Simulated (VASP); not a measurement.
# CrBrO (Pmmn) in VASP: single point with r2SCAN

Aim: the single point of CrBrO with r2SCAN.

Program: VASP 6.6.1. These are calculated values, not measurements. Logs are shortened: lines on timing, memory, paths and dates and some standing lists are left out, and cuts for length are marked.

## 1. The cell of the first run

It takes space group Pmmn (No. 59, orthorhombic). The conventional cell has a = 3.280 Å, b = 3.920 Å, c = 8.483 Å, α = 90.00°, β = 90.00°, γ = 90.00°. Cr (site symmetry mm2) has 4 O at 2.01 to 2.04 Å and 2 Br at 2.47 Å within 2.7 Å. O (site symmetry mm2) has 4 Cr at 2.01 to 2.04 Å and 4 O at 2.62 Å within 2.7 Å. Br (site symmetry mm2) has 2 Cr at 2.47 Å and 1 O at 3.01 Å and 2 Br at 3.28 Å within 3.3 Å.

## 2. Single point, r2SCAN, collinear spin, ferromagnetic start

Contents of POSCAR:

```
CrBrO
1.0
    3.9198599400      0.0000000000      0.0000000000
    0.0000000000      3.2795721800      0.0000000000
    0.0000000000      0.0000000000      8.4830518000
Cr O Br
2 2 2
Direct
    0.2500000000      0.2500000000      0.1020000000
    0.7500000000      0.7500000000      0.8980000000
    0.2500000000      0.7500000000      0.9650000000
    0.7500000000      0.2500000000      0.0350000000
    0.2500000000      0.7500000000      0.3200000000
    0.7500000000      0.2500000000      0.6800000000
```

Contents of INCAR.step1:

```
  PREC = Accurate
  ENCUT = 520
  ISMEAR = -1
  SIGMA = 0.116
  LREAL = False
  LASPH = True
  NELM = 150
  ISPIN = 2
  MAGMOM = 2.73 2.73 0 0 -0.01 -0.01
  LMAXMIX = 4
  NBANDS = 38
  GGA = PE
  ALGO = Normal
  EDIFF = 1E-4
  LWAVE = True
  LCHARG = False
```

Contents of INCAR.step2:

```
  PREC = Accurate
  ENCUT = 520
  EDIFF = 1E-7
  ISMEAR = -1
  SIGMA = 0.116
  LREAL = False
  LASPH = True
  NELM = 150
  ALGO = Normal
  ISIF = 2
  LWAVE = False
  LCHARG = False
  ISPIN = 2
  MAGMOM = 2.73 2.73 0 0 -0.01 -0.01
  LORBIT = 11
  LMAXMIX = 4
  METAGGA = R2SCAN
  LMIXTAU = True
  NBANDS = 38
  ISTART = 1
```

Contents of KPOINTS:

```
regular mesh
0
Gamma
  5 6 3
```

Potentials or basis: VASP PAW PBE potentials, release 64 (Cr_pv, O, Br).

Started as:

```sh
$ cat potpaw_PBE.64/Cr_pv/POTCAR potpaw_PBE.64/O/POTCAR potpaw_PBE.64/Br/POTCAR > POTCAR
$ cp INCAR.step1 INCAR
$ mpirun -np 1 vasp_std > vasp.out
$ cp INCAR.step2 INCAR
$ mpirun -np 1 vasp_std > vasp.out
```

OUTCAR:

```text
PREC = Accurate
   ENCUT = 520
   EDIFF = 1E-7
   ISMEAR = -1
   LREAL = False
   LASPH = True
   NELM = 150
   ISIF = 2
   ISPIN = 2
   LORBIT = 11
   METAGGA = R2SCAN
   ISTART = 1

 ion  position               nearest neighbor table
   1  0.250  0.250  0.102-   3 2.01   3 2.01   4 2.04   4 2.04   5 2.47   5 2.47   2 3.09   2 3.09
                             2 3.09   2 3.09
   2  0.750  0.750  0.898-   4 2.01   4 2.01   3 2.04   3 2.04   6 2.47   6 2.47   1 3.09   1 3.09
                             1 3.09   1 3.09
   3  0.250  0.750  0.965-   1 2.01   1 2.01   2 2.04   2 2.04
   4  0.750  0.250  0.035-   2 2.01   2 2.01   1 2.04   1 2.04
   5  0.250  0.750  0.320-   1 2.47   1 2.47
   6  0.750  0.250  0.680-   2 2.47   2 2.47

  LATTYP: Found a simple orthorhombic cell.
 ALAT       =     3.2795721800
 B/A-ratio  =     1.1952351480
 C/A-ratio  =     2.5866336627

  Lattice vectors:

 A1 = (   0.0000000000,  -3.2795721800,   0.0000000000)
 A2 = (   3.9198599400,   0.0000000000,   0.0000000000)
 A3 = (   0.0000000000,   0.0000000000,   8.4830518000)

Analysis of symmetry for initial positions (statically):
=====================================================================
 Subroutine PRICEL returns:
 Original cell was already a primitive cell.

 Routine SETGRP: Setting up the symmetry group for a
 simple orthorhombic supercell.

 Subroutine GETGRP returns: Found  8 space group operations
 (whereof  2 operations were pure point group operations)
 out of a pool of  8 trial point group operations.

The static configuration has the point symmetry S_2 .
 The point group associated with its full space group is D_2h.

Analysis of symmetry for dynamics (positions and initial velocities):
=====================================================================
 Subroutine PRICEL returns:
 Original cell was already a primitive cell.

 Routine SETGRP: Setting up the symmetry group for a
 simple orthorhombic supercell.

 Subroutine GETGRP returns: Found  8 space group operations
 (whereof  2 operations were pure point group operations)
 out of a pool of  8 trial point group operations.

The dynamic configuration has the point symmetry S_2 .
 The point group associated with its full space group is D_2h.

Analysis of structural, dynamic, and magnetic symmetry:
=====================================================================
 Subroutine PRICEL returns:
 Original cell was already a primitive cell.

 Routine SETGRP: Setting up the symmetry group for a
 simple orthorhombic supercell.

 Subroutine GETGRP returns: Found  8 space group operations
 (whereof  2 operations were pure point group operations)
 out of a pool of  8 trial point group operations.

The overall configuration has the point symmetry S_2 .
 The point group associated with its full space group is D_2h.

 Subroutine INISYM returns: Found  8 space group operations
 (whereof  2 operations are pure point group operations),
 and found     1 'primitive' translations

----------------------------------------------------------------------------------------

                                     Primitive cell

  volume of cell :     109.0536

  direct lattice vectors                    reciprocal lattice vectors
     3.919859940  0.000000000  0.000000000     0.255111156  0.000000000  0.000000000
     0.000000000  3.279572180  0.000000000     0.000000000  0.304917820  0.000000000
     0.000000000  0.000000000  8.483051800     0.000000000  0.000000000  0.117882105

  length of vectors
     3.919859940  3.279572180  8.483051800     0.255111156  0.304917820  0.117882105

  position of ions in fractional coordinates (direct lattice)
     0.250000000  0.250000000  0.102000000
     0.750000000  0.750000000  0.898000000
     0.250000000  0.750000000  0.965000000
     0.750000000  0.250000000  0.035000000
     0.250000000  0.750000000  0.320000000
     0.750000000  0.250000000  0.680000000

  ion indices of the primitive-cell ions
   primitive index   ion index
                 1           1
[... 35 lines left out ...]
  0.200000  0.000000  0.000000      2.000000
  0.400000  0.000000  0.000000      2.000000
  0.000000  0.166667  0.000000      2.000000
  0.200000  0.166667  0.000000      4.000000
  0.400000  0.166667  0.000000      4.000000
[... 16 lines left out ...]
  0.200000  0.500000  0.333333      4.000000
  0.400000  0.500000  0.333333      4.000000
   k-points           NKPTS =     24   k-points in BZ     NKDIM =     24   number of bands    NBANDS=     38
   number of dos      NEDOS =    301   number of ions     NIONS =      6
   total plane-waves  NPLWV =  46080
   dimension x,y,z NGX =    30 NGY =   24 NGZ =   64
   dimension x,y,z NGXF=    60 NGYF=   48 NGZF=  128
   ions per type =               2   2   2
   NGX,Y,Z   is equivalent  to a cutoff of  12.72, 12.17, 12.54 a.u.
   NGXF,Y,Z  is equivalent  to a cutoff of  25.45, 24.33, 25.08 a.u.
 SYSTEM =  unknown system
   PREC   = accura    normal or accurate (medium, high low for compatibility)
   ISTART =      1    job   : 0-new  1-cont  2-samecut
   ICHARG =      0    charge: 1-file 2-atom 10-const
   ISPIN  =      2    spin polarized calculation?
   LNONCOLLINEAR =      F non collinear calculations
   LSORBIT =      F    spin-orbit coupling
   LASPH  =      T    aspherical Exc in radial PAW
   ENCUT  =  520.0 eV  38.22 Ry    6.18 a.u.   7.29  6.10 15.77*2*pi/ulx,y,z
   NELM   =    150;   NELMIN=  2; NELMDL=  0     # of ELM steps
   EDIFF  = 0.1E-06   stopping-criterion for ELM
   LREAL  =      F    real-space projection
   EDIFFG = 0.1E-05   stopping-criterion for IOM
   NSW    =      0    number of steps for IOM
   IBRION =     -1    ionic relax: 0-MD 1-quasi-New 2-CG
   NFREE  =      0    steps in history (QN), initial steepest desc. (CG)
   ISIF   =      2    stress and relaxation
   ISYM   =      2    0-nonsym 1-usesym 2-fastsym
   POTIM  = 0.5000    time-step for ionic-motion
   TEBEG  =    0.0;   TEEND  =   0.0 temperature during run
   PSTRESS=    0.0 pullay stress
   NELECT =      50.0000    total number of electrons
   NUPDOWN=      -1.0000    fix difference up-down
   EMIN   =  10.00;   EMAX   =-10.00  energy-range for DOS
   EFERMI =   0.00;   METHOD = LEGACY
   ISMEAR =    -1;   SIGMA  =   0.12  broadening in eV -4-tet -1-fermi 0-gaus
   EFERMI_NEDOS =   21; number of points for ismear=-14 and -15
   IALGO  =     38    algorithm
   IMIX   =      4    mixing-type and parameters
     AMIX     =   0.40;   BMIX     =  1.00
     AMIX_MAG =   1.60;   BMIX_MAG =  1.00
  volume/ion in A,a.u.               =      18.18       122.65
  Fermi-wavevector in a.u.,A,eV,Ry     =   1.262365  2.385524 21.681767  1.593565
  Thomas-Fermi vector in A             =   2.395777
   LORBIT       =     11    0 simple, 1 ext, 2 COOP (PROOUT), +10 PAW based schemes
   METAGGA = R2SCAN    functional components
   LHFCALC =     F    Hartree Fock is set to
   AEXX    =    0.0000 exact exchange contribution
   IVDW    =     0    specifies the selected vdW correction
   LEPSILON=     F    determine dielectric tensor
   LRPA    =     F    only Hartree local field effects (RPA)
 spin polarized calculation
  energy-cutoff  :      520.00
  volume of cell :      109.05
 maximum number of plane-waves:      2958
 NGX is ok and might be reduce to    30
   NGX = 15   NGY = 13   NGZ = 31

 number of electron      50.0000018 magnetization       6.0000002

 Free energy of the ion-electron system (eV)
  ---------------------------------------------------
  ext. energy  EPLUGINS =         0.00000000
  ---------------------------------------------------
  free energy    TOTEN  =       -79.12224142 eV

  energy without entropy =      -79.11745211  energy(sigma->0) =      -79.11984676

 E-fermi :   3.2893     XC(G=0): -10.0854

 val. band max:        2.9654316440   @ k =   0.0000   0.0000   0.3333
 cond. band min:       4.0128895886   @ k =   0.0000   0.3333   0.3333
 fundamental gap:      1.0474579446
 Fermi energy:         3.2893131528

 spin component 1

 k-point     1 :       0.0000    0.0000    0.0000
  band No.  band energies     occupation
      1     -43.4486      1.00000
      2     -43.4413      1.00000
      3     -43.4224      1.00000
      4     -43.3982      1.00000
      5     -43.3972      1.00000
      6     -43.3907      1.00000
[... 949 lines left out ...]
     36       9.6706      0.00000
     37      10.3449      0.00000
 Fermi energy:         3.2893131528

 spin component 2

 k-point     1 :       0.0000    0.0000    0.0000
  band No.  band energies     occupation
      1     -39.7150      1.00000
      2     -39.6764      1.00000
      3     -39.6318      1.00000
      4     -39.5704      1.00000
      5     -39.5687      1.00000
      6     -39.5112      1.00000
[... 949 lines left out ...]
     36      10.1829      0.00000
     37      11.1437      0.00000
 [bands above 37 left out]

------------------------ aborting loop because EDIFF is reached ----------------------------------------

  FORCE on cell =-STRESS in cart. coord.  units (eV):
  Direction    XX          YY          ZZ          XY          YZ          ZX
  --------------------------------------------------------------------------------------
  -------------------------------------------------------------------------------------
  Total       -2.7960557      1.0846825      0.1463190     -0.0000000      0.0000000      0.0000000
  in kB      -41.0786859     15.9357810      2.1496678     -0.0000000      0.0000000      0.0000000
  external PRESSURE =      -7.6644124 kB  Pullay stress =       0.0000000 kB

 VOLUME and BASIS-vectors are now :
 -----------------------------------------------------------------------------
  energy-cutoff  :      520.00
  volume of cell :      109.05
      direct lattice vectors                 reciprocal lattice vectors
     3.919859940  0.000000000  0.000000000     0.255111156  0.000000000  0.000000000
     0.000000000  3.279572180  0.000000000     0.000000000  0.304917820  0.000000000
     0.000000000  0.000000000  8.483051800     0.000000000  0.000000000  0.117882105

 POSITION                                       TOTAL-FORCE (eV/Angst)
 -----------------------------------------------------------------------------------
      0.97996      0.81989      0.86527         0.000000      0.000000     -0.428852
      2.93989      2.45968      7.61778         0.000000     -0.000000      0.428852
      0.97996      2.45968      8.18614         0.000000      0.000000     -1.027292
      2.93989      0.81989      0.29691         0.000000     -0.000000      1.027292
      0.97996      2.45968      2.71458         0.000000      0.000000      0.027860
      2.93989      0.81989      5.76848         0.000000     -0.000000     -0.027860
 -----------------------------------------------------------------------------------
    total drift:                                0.000000      0.000000     -0.000000

  FREE ENERGIE OF THE ION-ELECTRON SYSTEM (eV)
  ---------------------------------------------------
  free  energy   TOTEN  =       -79.1222414158 eV

  energy  without entropy=      -79.1174521106  energy(sigma->0) =      -79.11984676

 total charge

# of ion       s       p       d       tot
------------------------------------------
    1        0.426   6.286   3.972  10.684
    2        0.426   6.286   3.972  10.684
    3        1.563   3.502   0.000   5.065
    4        1.563   3.502   0.000   5.065
    5        1.612   3.306   0.024   4.942
    6        1.612   3.306   0.024   4.942
--------------------------------------------------
tot          7.203  26.189   7.992  41.384

 magnetization (x)

# of ion       s       p       d       tot
------------------------------------------
    1        0.078   0.032   2.833   2.943
    2        0.078   0.032   2.833   2.943
    3        0.000  -0.018   0.000  -0.017
    4        0.000  -0.018   0.000  -0.017
    5        0.001  -0.019   0.005  -0.013
    6        0.001  -0.019   0.005  -0.013
--------------------------------------------------
tot          0.158  -0.008   5.675   5.825
```

It took 5.3 min on 1 thread of Intel Xeon 6975P-C (Granite Rapids), shared host; peak memory 0.35 GiB.

What came out:

* Free energy: -79.1222 eV
* Pressure: -0.8 GPa
* Largest force: 1.027 eV/Å
* Band gap on the k mesh: 1.05 eV (least direct gap 1.07 eV)
* Net moment: 6.00 μB per cell
* Site moments: Cr +2.94; O -0.02; Br -0.01 μB
* Valence electrons inside the program's atomic spheres: Cr 10.68; O 5.07; Br 4.94

Forces in eV/Å, atoms in the order of the input:
```
Cr   0.000  0.000 -0.429
Cr   0.000  0.000  0.429
O    0.000  0.000 -1.027
O    0.000  0.000  1.027
Br   0.000  0.000  0.028
Br   0.000  0.000 -0.028
```

Stress tensor (GPa, compression positive):
```
-4.11  0.00  0.00
 0.00  1.59  0.00
 0.00  0.00  0.21
```

Levels at points of the mesh, in eV from the valence-band top:
Spin up:
```csv
k point,band 26,band 27,band 28,band 29,band 30,band 31
"(0.00, 0.00, 0.00)",-0.93,-0.42,-0.11,1.06,1.08,1.28
"(0.00, 0.50, 0.00)",-1.06,-0.61,-0.61,1.07,1.07,1.37
```
Spin down:
```csv
k point,band 20,band 21,band 22,band 23,band 24,band 25
"(0.00, 0.00, 0.00)",-2.06,-1.72,-1.31,2.18,2.47,2.52
"(0.00, 0.50, 0.00)",-3.30,-1.49,-1.49,2.82,2.82,2.86
```

Caveat: the PAW data sets were made with another functional, which shifts forces and pressure a little; an odd mesh through Γ misses points on the zone boundary, where band edges can lie; only a ferromagnetic start was run, and an antiferromagnetic order may lie lower in energy.
